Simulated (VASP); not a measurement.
# GaNi3 (Pm-3m) in VASP: single point with PBEsol

Aim: the single point of GaNi3 with PBEsol.

Everything below comes from runs of VASP 6.6.1. Logs are shortened: lines on timing, memory, paths and dates and some standing lists are left out, and cuts for length are marked.

### 1 The cell of the first run

It takes space group Pm-3m (No. 221, cubic). The conventional cell has a = 3.529 Å, b = 3.529 Å, c = 3.529 Å, α = 90.00°, β = 90.00°, γ = 90.00°. Within 3.3 Å of Ga (site symmetry m-3m) lie 12 Ni at 2.50 Å. Ni (site symmetry 4/mmm) has 4 Ga at 2.50 Å and 8 Ni at 2.50 Å within 3.3 Å.

### 2 Single point, PBEsol, collinear spin, ferromagnetic start

Contents of INCAR:

```
SYSTEM = GaNi3
ALGO     = Normal         ! electronic algorithm
EDIFF    = 1E-6           ! SCF threshold, eV
ENCUT    = 520            ! plane-wave cutoff, eV
GGA      = PS             ! functional
ISIF     = 2              ! what is computed and relaxed
ISMEAR   = -1             ! smearing method
ISPIN    = 2              ! spin polarisation
LASPH    = .TRUE.         ! aspherical terms in the spheres
LCHARG   = .FALSE.        ! write CHGCAR
LMAXMIX  = 4              ! l up to which the mixer works
LORBIT   = 11             ! projections on sites
LREAL    = .FALSE.        ! projectors in reciprocal space
LWAVE    = .FALSE.        ! write WAVECAR
MAGMOM   = 0 1.5 1.5 1.5  ! initial moments
NBANDS   = 34             ! bands
NELM     = 150            ! most SCF steps
PREC     = Accurate       ! precision mode
SIGMA    = 0.1            ! smearing width, eV
```

Contents of KPOINTS:

```
k-points
0
G
  12 12 12
  0 0 0
```

Contents of POSCAR:

```
GaNi3
1.0
    3.5292490104      0.0000000000      0.0000000000
    0.0000000000      3.5292490104      0.0000000000
    0.0000000000      0.0000000000      3.5292490104
Ga Ni
1 3
Direct
    0.0000000000      0.0000000000      0.0000000000
    0.5000000000      0.0000000000      0.5000000000
    0.0000000000      0.5000000000      0.5000000000
    0.5000000000      0.5000000000      0.0000000000
```

Potentials or basis: VASP PAW PBE potentials, release 64 (Ga_d, Ni).

On the command line:

```sh
> cat potpaw_PBE.64/Ga_d/POTCAR potpaw_PBE.64/Ni/POTCAR > POTCAR
> mpirun -np 1 vasp_std > vasp.out
```

OUTCAR:

```text
SYSTEM = GaNi3
   EDIFF = 1E-6
   ENCUT = 520
   GGA = PS
   ISIF = 2
   ISMEAR = -1
   ISPIN = 2
   LASPH = .TRUE.
   LORBIT = 11
   LREAL = .FALSE.
   NELM = 150
   PREC = Accurate

 ion  position               nearest neighbor table
   1  0.000  0.000  0.000-   2 2.50   3 2.50   4 2.50   2 2.50   3 2.50   3 2.50   4 2.50   3 2.50
                             2 2.50   4 2.50   2 2.50   4 2.50
   2  0.500  0.000  0.500-   1 2.50   3 2.50   4 2.50   1 2.50   4 2.50   3 2.50   4 2.50   4 2.50
                             1 2.50   3 2.50   1 2.50   3 2.50
   3  0.000  0.500  0.500-   1 2.50   2 2.50   4 2.50   1 2.50   4 2.50   1 2.50   2 2.50   1 2.50
                             2 2.50   4 2.50   4 2.50   2 2.50
   4  0.500  0.500  0.000-   1 2.50   2 2.50   3 2.50   2 2.50   3 2.50   1 2.50   2 2.50   2 2.50
                             1 2.50   3 2.50   3 2.50   1 2.50

  LATTYP: Found a simple cubic cell.
 ALAT       =     3.5292490104

  Lattice vectors:

 A1 = (   3.5292490104,   0.0000000000,   0.0000000000)
 A2 = (   0.0000000000,   3.5292490104,   0.0000000000)
 A3 = (   0.0000000000,   0.0000000000,   3.5292490104)

Analysis of symmetry for initial positions (statically):
=====================================================================
 Subroutine PRICEL returns:
 Original cell was already a primitive cell.

 Routine SETGRP: Setting up the symmetry group for a
 simple cubic supercell.

 Subroutine GETGRP returns: Found 48 space group operations
 (whereof 48 operations were pure point group operations)
 out of a pool of 48 trial point group operations.

The static configuration has the point symmetry O_h .

Analysis of symmetry for dynamics (positions and initial velocities):
=====================================================================
 Subroutine PRICEL returns:
 Original cell was already a primitive cell.

 Routine SETGRP: Setting up the symmetry group for a
 simple cubic supercell.

 Subroutine GETGRP returns: Found 48 space group operations
 (whereof 48 operations were pure point group operations)
 out of a pool of 48 trial point group operations.

The dynamic configuration has the point symmetry O_h .

Analysis of structural, dynamic, and magnetic symmetry:
=====================================================================
 Subroutine PRICEL returns:
 Original cell was already a primitive cell.

 Routine SETGRP: Setting up the symmetry group for a
 simple cubic supercell.

 Subroutine GETGRP returns: Found 48 space group operations
 (whereof 48 operations were pure point group operations)
 out of a pool of 48 trial point group operations.

The overall configuration has the point symmetry O_h .

 Subroutine INISYM returns: Found 48 space group operations
 (whereof 48 operations are pure point group operations),
 and found     1 'primitive' translations

----------------------------------------------------------------------------------------

                                     Primitive cell

  volume of cell :      43.9589

  direct lattice vectors                    reciprocal lattice vectors
     3.529249010  0.000000000  0.000000000     0.283346399  0.000000000  0.000000000
     0.000000000  3.529249010  0.000000000     0.000000000  0.283346399  0.000000000
     0.000000000  0.000000000  3.529249010     0.000000000  0.000000000  0.283346399

  length of vectors
     3.529249010  3.529249010  3.529249010     0.283346399  0.283346399  0.283346399

  position of ions in fractional coordinates (direct lattice)
     0.000000000  0.000000000  0.000000000
     0.500000000  0.000000000  0.500000000
     0.000000000  0.500000000  0.500000000
     0.500000000  0.500000000  0.000000000

  ion indices of the primitive-cell ions
   primitive index   ion index
                 1           1
                 2           2
                 3           3
                 4           4

----------------------------------------------------------------------------------------

 KPOINTS: k-points

Automatic generation of k-mesh.
 Grid dimensions read from file:
 generate k-points for:   12   12   12

 Generating k-lattice:

  Cartesian coordinates                     Fractional coordinates (reciprocal lattice)
     0.023612200  0.000000000  0.000000000     0.083333333  0.000000000  0.000000000
     0.000000000  0.023612200  0.000000000     0.000000000  0.083333333  0.000000000
     0.000000000  0.000000000  0.023612200     0.000000000  0.000000000  0.083333333

  Length of vectors
     0.023612200  0.023612200  0.023612200

  Shift w.r.t. Gamma in fractional coordinates (k-lattice)
     0.000000000  0.000000000  0.000000000

 Subroutine IBZKPT returns following result:
 ===========================================

 Found     84 irreducible k-points:

 Following reciprocal coordinates:
            Coordinates               Weight
  0.000000  0.000000  0.000000      1.000000
  0.083333  0.000000  0.000000      6.000000
  0.166667  0.000000  0.000000      6.000000
  0.250000  0.000000  0.000000      6.000000
  0.333333  0.000000  0.000000      6.000000
  0.416667  0.000000  0.000000      6.000000
[... 16 lines left out ...]
  0.333333  0.333333  0.000000     12.000000
  0.416667  0.333333  0.000000     24.000000
 [... further k-points ...]
   k-points           NKPTS =     84   k-points in BZ     NKDIM =     84   number of bands    NBANDS=     34
   number of dos      NEDOS =    301   number of ions     NIONS =      4
   total plane-waves  NPLWV =  21952
   dimension x,y,z NGX =    28 NGY =   28 NGZ =   28
   dimension x,y,z NGXF=    56 NGYF=   56 NGZF=   56
   ions per type =               1   3
   NGX,Y,Z   is equivalent  to a cutoff of  13.19, 13.19, 13.19 a.u.
   NGXF,Y,Z  is equivalent  to a cutoff of  26.38, 26.38, 26.38 a.u.
 SYSTEM =  GaNi3
   PREC   = accura    normal or accurate (medium, high low for compatibility)
   ISTART =      0    job   : 0-new  1-cont  2-samecut
   ICHARG =      2    charge: 1-file 2-atom 10-const
   ISPIN  =      2    spin polarized calculation?
   LNONCOLLINEAR =      F non collinear calculations
   LSORBIT =      F    spin-orbit coupling
   LASPH  =      T    aspherical Exc in radial PAW
   ENCUT  =  520.0 eV  38.22 Ry    6.18 a.u.   6.56  6.56  6.56*2*pi/ulx,y,z
   NELM   =    150;   NELMIN=  2; NELMDL= -5     # of ELM steps
   EDIFF  = 0.1E-05   stopping-criterion for ELM
   LREAL  =      F    real-space projection
   EDIFFG = 0.1E-04   stopping-criterion for IOM
   NSW    =      0    number of steps for IOM
   IBRION =     -1    ionic relax: 0-MD 1-quasi-New 2-CG
   NFREE  =      0    steps in history (QN), initial steepest desc. (CG)
   ISIF   =      2    stress and relaxation
   ISYM   =      2    0-nonsym 1-usesym 2-fastsym
   POTIM  = 0.5000    time-step for ionic-motion
   TEBEG  =    0.0;   TEEND  =   0.0 temperature during run
   PSTRESS=    0.0 pullay stress
   NELECT =      43.0000    total number of electrons
   NUPDOWN=      -1.0000    fix difference up-down
   EMIN   =  10.00;   EMAX   =-10.00  energy-range for DOS
   EFERMI =   0.00;   METHOD = LEGACY
   ISMEAR =    -1;   SIGMA  =   0.10  broadening in eV -4-tet -1-fermi 0-gaus
   EFERMI_NEDOS =   21; number of points for ismear=-14 and -15
   IALGO  =     38    algorithm
   IMIX   =      4    mixing-type and parameters
     AMIX     =   0.40;   BMIX     =  1.00
     AMIX_MAG =   1.60;   BMIX_MAG =  1.00
  volume/ion in A,a.u.               =      10.99        74.16
  Fermi-wavevector in a.u.,A,eV,Ry     =   1.625107  3.071007 35.932625  2.640973
  Thomas-Fermi vector in A             =   2.718284
   LORBIT       =     11    0 simple, 1 ext, 2 COOP (PROOUT), +10 PAW based schemes
   GGA     = PS    functional components
   LHFCALC =     F    Hartree Fock is set to
   AEXX    =    0.0000 exact exchange contribution
   IVDW    =     0    specifies the selected vdW correction
   LEPSILON=     F    determine dielectric tensor
   LRPA    =     F    only Hartree local field effects (RPA)
 spin polarized calculation
  energy-cutoff  :      520.00
  volume of cell :       43.96
 maximum number of plane-waves:      1213
 NGX is ok and might be reduce to    28
   NGX = 13   NGY = 13   NGZ = 13

 number of electron      43.0000001 magnetization       0.0023840

 Free energy of the ion-electron system (eV)
  ---------------------------------------------------
  ext. energy  EPLUGINS =         0.00000000
  ---------------------------------------------------
  free energy    TOTEN  =       -23.11828947 eV

  energy without entropy =      -22.96870535  energy(sigma->0) =      -23.04349741

 E-fermi :   9.4027     XC(G=0): -13.5736

 val. band max:        9.4010849181   @ k =   0.3333   0.2500   0.1667
 cond. band min:       9.4064293409   @ k =   0.1667   0.1667   0.0000
 fundamental gap:      0.0053444228
 Fermi energy:         9.4026532602

 spin component 1

 k-point     1 :       0.0000    0.0000    0.0000
  band No.  band energies     occupation
      1      -5.0530      1.00000
      2      -5.0530      1.00000
      3      -4.9829      1.00000
      4      -4.9829      1.00000
      5      -4.9829      1.00000
      6      -1.5071      1.00000
[... 853 lines left out ...]
     32      23.7292      0.00000
     33      24.3067      0.00000

 [... further k-points ...]

 spin component 2

 k-point     1 :       0.0000    0.0000    0.0000
  band No.  band energies     occupation
      1      -5.0531      1.00000
      2      -5.0531      1.00000
      3      -4.9829      1.00000
      4      -4.9829      1.00000
      5      -4.9829      1.00000
      6      -1.5071      1.00000
[... 853 lines left out ...]
     32      23.7294      0.00000
     33      24.3068      0.00000

 [... further k-points ...]

 [bands above 33 left out]

------------------------ aborting loop because EDIFF is reached ----------------------------------------

  FORCE on cell =-STRESS in cart. coord.  units (eV):
  Direction    XX          YY          ZZ          XY          YZ          ZX
  --------------------------------------------------------------------------------------
  -------------------------------------------------------------------------------------
  Total        0.0603918      0.0603918      0.0603918     -0.0000000      0.0000000      0.0000000
  in kB        2.2011111      2.2011111      2.2011111     -0.0000000      0.0000000      0.0000000
  external PRESSURE =       2.2011111 kB  Pullay stress =       0.0000000 kB

 VOLUME and BASIS-vectors are now :
 -----------------------------------------------------------------------------
  energy-cutoff  :      520.00
  volume of cell :       43.96
      direct lattice vectors                 reciprocal lattice vectors
     3.529249010  0.000000000  0.000000000     0.283346399  0.000000000  0.000000000
     0.000000000  3.529249010  0.000000000     0.000000000  0.283346399  0.000000000
     0.000000000  0.000000000  3.529249010     0.000000000  0.000000000  0.283346399

 POSITION                                       TOTAL-FORCE (eV/Angst)
 -----------------------------------------------------------------------------------
      0.00000      0.00000      0.00000         0.000000      0.000000      0.000000
      1.76462      0.00000      1.76462         0.000000      0.000000      0.000000
      0.00000      1.76462      1.76462         0.000000      0.000000      0.000000
      1.76462      1.76462      0.00000         0.000000      0.000000      0.000000
 -----------------------------------------------------------------------------------
    total drift:                                0.000000      0.000000      0.000000

  FREE ENERGIE OF THE ION-ELECTRON SYSTEM (eV)
  ---------------------------------------------------
  free  energy   TOTEN  =       -23.1182894672 eV

  energy  without entropy=      -22.9687053468  energy(sigma->0) =      -23.04349741

 total charge

# of ion       s       p       d       tot
------------------------------------------
    1        0.880   0.891  10.063  11.833
    2        0.487   0.528   8.402   9.418
    3        0.487   0.528   8.402   9.418
    4        0.487   0.528   8.402   9.418
--------------------------------------------------
tot          2.341   2.476  35.270  40.087

 magnetization (x)

# of ion       s       p       d       tot
------------------------------------------
    1        0.000  -0.000   0.000  -0.000
    2       -0.000  -0.000   0.001   0.001
    3       -0.000  -0.000   0.001   0.001
    4       -0.000  -0.000   0.001   0.001
--------------------------------------------------
tot         -0.000  -0.000   0.002   0.002
```

Wall time 10 min (1 thread of Intel Xeon 8259CL, shared host); peak memory 0.31 GiB.

What came out:

- Free energy: -23.1183 eV
- Pressure: 0.2 GPa
- Net moment: 0.00 μB per cell
- Valence electrons inside the program's atomic spheres: Ga 11.83; Ni 9.42

Caveat: the moments typed at the start vanished in this run; the PAW data sets were made with another functional, which shifts forces and pressure a little.
